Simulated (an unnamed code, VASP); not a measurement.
# Cross-check of AlN between VASP and the unnamed code

Aim: how closely do two programs agree when they are given the same cell, functional and k mesh? The cell is taken from a series of runs on this material, whose earlier steps may have relaxed, scaled, displaced or heated it; both programs get it as it stands.

Method: plane waves, with VASP 6.6.1 beside it; PBE, in the unnamed code.

### Step 1. The structure

It takes space group R3m (No. 160, trigonal). Conventional cell: a = 3.144 Å, b = 3.144 Å, c = 7.599 Å, α = 90.00°, β = 90.00°, γ = 120.00°. Nearest to N lie 4 Al at 1.91 to 1.92 Å. Nearest to Al lie 4 N at 1.91 to 1.92 Å. Farther neighbours and most contacts between anions are not listed.

### Step 2. The unnamed code: zone-centre phonons, PBE, pair 1

The unnamed code runs on its PAW soft_1 files.

Second derivatives magnify differences that forces hide, and they need a tight electronic threshold.

File input.yaml:

```yaml
crystal:
  lattice:
    - [-0.0197016853, 2.2035691221, 2.2035691221]
    - [2.2035691221, -0.0197016853, 2.2035691221]
    - [2.2035691221, 2.2035691221, -0.0197016853]
  atoms:
    - { symbol: "N", position: [0.2505743809, 0.2505743809, 0.2505743809] }
    - { symbol: Al, position: [-0.0005743809, -0.0005743809, -0.0005743809] }
kpoints:
  mp_grid: { grid: [12, 12, 12] }
hamiltonian:
  xc: pbe
  pseudopotentials: { kind: paw, paw: { folder: soft_1 } }
scf:
  occupations: { method: fixed }
output:
  eigenvalues: true
phonons:
  method: dfpt
  dielectric: true
  rigid_motions: translations
```

Run with:

```sh
> dft run input.yaml --threads 4 --pin off --max-ram 10240MiB --backend cpu --events-out ev --progress --plain --runs-dir out
```

Numbers of over 12 decimals in the logs are rounded to 6 here.

Log:

```text
Engine: dft, aarch64-unknown-linux-gnu
Pseudopotentials: kind: paw
Pseudopotential: N, paw, valence charge 5, recommended cutoff 420 eV (normal), soft_1/N.paw
Pseudopotential: Al, paw, valence charge 3, recommended cutoff 420 eV (normal), soft_1/Al.paw
Functional definition: PBE
  parameter kappa = 0.804
  parameter beta = 0.066725
  exchange = pbe_x(kappa = kappa, mu = beta*pi^2/3)
  correlation = pbe_c(beta = beta)
Crystal: 2 atoms, lattice volume = 21.687 Å³
Basis set: ecut = 420 eV, 411 PW (Γ), exchange–correlation on 48×48×48 points (8 copies of the dense FFT grid, shifted against one another)
Bands: 8, of which v1, the nominal top of the filled ones, is band 4 counted from 1 (3 counted from 0)
Symmetry: 6 space group operations
k-points: 476 of 1728 (irreducible under 2 space group operations, time reversal used)
Non-local potential: N, projectors of the file, l = 0: 2, l = 1: 2, l = 2: 1
Non-local potential: Al, projectors of the file, l = 0: 2, l = 1: 2, l = 2: 1
PAW form: soft (Blöchl's): semilocal exchange-correlation on the pseudo side does not see the compensation charge
PAW one-centre angular grid: N, 110 points (default); XC on 64 Gauss nodes
PAW one-centre angular grid: Al, 110 points (default); XC on 64 Gauss nodes
Initial density: superposition of atomic densities (chi_scale 0.1, normalization cell, long waves kept (reshape's long-wave potential 0.00 eV rms))
Initial wavefunctions: pseudopotential atomic-orbital guess
Functional: x = pbe(κ = 0.804, μ = 0.219515), c = pbe(β = 0.066725)
SCF iter   1: F=—  HF=-925.574090 eV  |F-HF|=—  |Δ(HF+E_count)|=         —  Δρ=1.32e-1  dr2=4.75e0  ethr=3.10e-3  ⟨swp⟩=4.0  Hψ=24672  notcnv=0  defer=65
preconditioner: auto → none  [insulator: Δε(μ)=5.028 eV  Ē_g=16.139 eV  n_scr=0 (ndim 8)  ℏωp=22.6 eV  f_vac=0.000  ε∞_Penn≈3.0]
SCF iter   2: F=—  HF=-924.443422 eV  |F-HF|=—  |Δ(HF+E_count)|=    1.13e0  Δρ=7.81e-2  dr2=8.23e-1  ethr=3.10e-3  ⟨swp⟩=2.8  Hψ=11933  notcnv=0  defer=719
SCF iter   3: F=—  HF=-924.216833 eV  |F-HF|=—  |Δ(HF+E_count)|=   2.27e-1  Δρ=2.30e-2  dr2=5.89e-2  ethr=3.10e-3  ⟨swp⟩=2.3  Hψ=8425  notcnv=0  defer=799
SCF iter   4: F=—  HF=-924.210590 eV  |F-HF|=—  |Δ(HF+E_count)|=   6.24e-3  Δρ=1.46e-3  dr2=2.20e-4  ethr=7.37e-4  ⟨swp⟩=2.0  Hψ=5513  notcnv=0  defer=951
SCF iter   5: F=—  HF=-924.210521 eV  |F-HF|=—  |Δ(HF+E_count)|=   6.91e-5  Δρ=4.21e-4  dr2=1.00e-5  ethr=2.75e-6  ⟨swp⟩=2.8  Hψ=6317  notcnv=0  defer=951
SCF iter   6: F=—  HF=-924.210523 eV  |F-HF|=—  |Δ(HF+E_count)|=   1.80e-6  Δρ=2.82e-5  dr2=1.04e-7  ethr=1.26e-7  ⟨swp⟩=2.0  Hψ=5367  notcnv=0  defer=41
SCF iter   7: F=—  HF=-924.210523 eV  |F-HF|=—  |Δ(HF+E_count)|=   3.47e-7  Δρ=4.80e-6  dr2=2.79e-9  ethr=1.30e-9  ⟨swp⟩=2.8  Hψ=6105  notcnv=0  defer=30
SCF iter   8: F=—  HF=-924.210523 eV  |F-HF|=—  |Δ(HF+E_count)|=   4.73e-9  Δρ=1.12e-6  dr2=1.92e-10  ethr=1.25e-12  ⟨swp⟩=7.1  Hψ=21611  notcnv=0
SCF iter   9: F=-924.210523 eV  HF=-924.210523 eV  |F-HF|=6.82e-13  |Δ(HF+E_count)|=  3.50e-11  Δρ=9.34e-8  dr2=9.15e-13  ethr=1.25e-12  ⟨swp⟩=5.0  Hψ=13290  notcnv=0
SCF 1 converged in 9 iterations: F = -924.210523 eV  dr2 = 9.15e-13
  greatest PAW one-centre occupation: 0.787 electrons in one spin orbital (limit 2), on the N atom at site 0 (counted from 0), in its partial waves of l = 0
NSCF: frozen V_eff on 5 k-points
DFPT response loops at Γ: preconditioner auto → none (the input reference at scf.mixing.eps_inf says where Resta's filter doesn't serve); β = 0.50; Broyden in place of MSR1
SCF converged after 9 iterations
Free energy (F): -924.210523 eV
Harris-Foulkes:  -924.210523 eV  (|F-HF|=6.82e-13)
Internal energy: -924.210523 eV  (E = F + TS)
E sigma→0 (E₀):  -924.210523 eV
Fermi energy:    6.621502 eV
--- Per-component energies (eV) ---
  E_band       = 12.621973
  E_kinetic    = 155.020221
  E_local      = -212.889393  (includes V_loc(G=0)·N_el)
  E_nonlocal   = 44.345156
  E_hartree    = 78.170720
  E_xc         = -98.553717
  E_vxc        = -106.339967  (∫ρ·V_xc dr)
  E_paw        = -597.637331  (= ΣΔE_a)
  E_vpaw       = -23.856328  (= ΣTr[D̂ρ^β])
  E_aug_tail   = 0.000854  (compensation charges beyond the density's cutoff)
  E_ewald      = -292.667032
  E_smearing   = -0.000000  (= −TS)
  E_closure    = -0.000000  (closes the sum)
  Σ components = -924.210523   (vs F -924.210523, Δ=0.00e0)
--- Band table (eV; the first three rows and the last of 476) ---
  k-point 0: bands = ["-8.1846", "6.5177", "6.5177", "6.6215", "10.3853", "18.6278", "18.6278", "18.9688"]
  k-point 1: bands = ["-8.0884", "5.9361", "6.4839", "6.5748", "10.8838", "18.3828", "18.7283", "19.0320"]
  k-point 2: bands = ["-7.8100", "4.6956", "6.3951", "6.4779", "11.8314", "17.7829", "18.8231", "19.0639"]
  k-point 475: bands = ["-6.2110", "0.9286", "6.0190", "6.0190", "13.4679", "16.1522", "17.3020", "17.3020"]
--- Phonons (Γ-DFPT): 2 representative perturbations + reference, on 476 of 1728 k-points (Σ response iterations 7) ---
  k mesh reduced under 2 symmetry operations, with k and −k counted as one. Each operation leaves every solved perturbation unchanged. A smaller set is not considered because the run solves the response to a homogeneous field
  ASR residual: 2.406e-5 → 0.000e0 eV/Å²; symmetrization residual: 1.055e-6 eV/Å²
  ASR residual per site (eV/Å²): 3.45e-6 2.41e-5
  Γ frequencies (cm⁻¹): 0.00 0.00 0.00 616.35 616.35 627.61
  ε∞ (high-frequency dielectric tensor):
        4.659532    -0.015441    -0.015441
       -0.015441     4.659532    -0.015441
       -0.015441    -0.015441     4.659532
  ε⁰ (static dielectric tensor: ions relaxed, cell fixed):
        8.824011    -0.078172    -0.078172
       -0.078172     8.824011    -0.078172
       -0.078172    -0.078172     8.824011
  ε⁰ − ε∞ (ionic part):
        4.164479    -0.062731    -0.062731
       -0.062731     4.164479    -0.062731
       -0.062731    -0.062731     4.164479
  softest optical mode at Γ: 616.35 cm⁻¹; the repairs (sum rule, projections) moved no ω² at Γ by more than (0.62 cm⁻¹)²
  Born effective charges Z* (e; rows j = field, columns β = displacement):
    site 0:
        -2.55058    0.00396    0.00396
         0.00396   -2.55058    0.00396
         0.00396    0.00396   -2.55058
    site 1:
         2.55058   -0.00396   -0.00396
        -0.00396    2.55058   -0.00396
        -0.00396   -0.00396    2.55058
  Z* charge neutrality: 5.623e-6 e pre-enforcement
  k-mesh period / interband length: 37.4 Å / 1.84 Å = 20.38 at k = (0.0000, 0.0000, 0.0000), direct gap 3.764 eV — 14 or more, which is no proof of convergence
  optical modes at Γ without the LO–TO term, one row a degenerate level:
      ω (cm⁻¹)  modes    IR ((D/Å)²/amu)
        616.35      2            32.6564
        627.61      1            16.1768
  optical modes at Γ + LO–TO along q̂ = [1.0000, 0.0000, 0.0000]:
      ω (cm⁻¹)  modes    IR ((D/Å)²/amu)
        616.35      1            16.3282
        623.80      1            16.2298
        853.36      1            16.2753
  optical modes at Γ + LO–TO along q̂ = [0.0000, 1.0000, 0.0000]:
      ω (cm⁻¹)  modes    IR ((D/Å)²/amu)
        616.35      1            16.3282
        623.80      1            16.2298
        853.36      1            16.2753
  optical modes at Γ + LO–TO along q̂ = [0.0000, 0.0000, 1.0000]:
      ω (cm⁻¹)  modes    IR ((D/Å)²/amu)
        616.35      1            16.3282
        623.80      1            16.2298
        853.36      1            16.2753
```

The job ended after 8 s (4 threads of Arm Neoverse V2, shared host; peak memory 0.57 GiB).

The column dr2 measures how far the density is from self-consistency, as an energy; F and HF (Harris–Foulkes) agree once it is small.

[end of part 1 of 3]

[Lines on the potential files, build, host, timing and source positions are cut from VASP's logs without a mark.]

[Logs are printed without paths, hosts, clocks, repeated set-up lines and the standing remarks that a program may print on its own settings, such as how far it seeks lower states.]

[Hosts, paths, dates, database ids (printed as entryN), source tags and the programs' standing remarks are cut or masked in the printed files.]

[VASP runs that did not converge can be left out without a line of their own.]
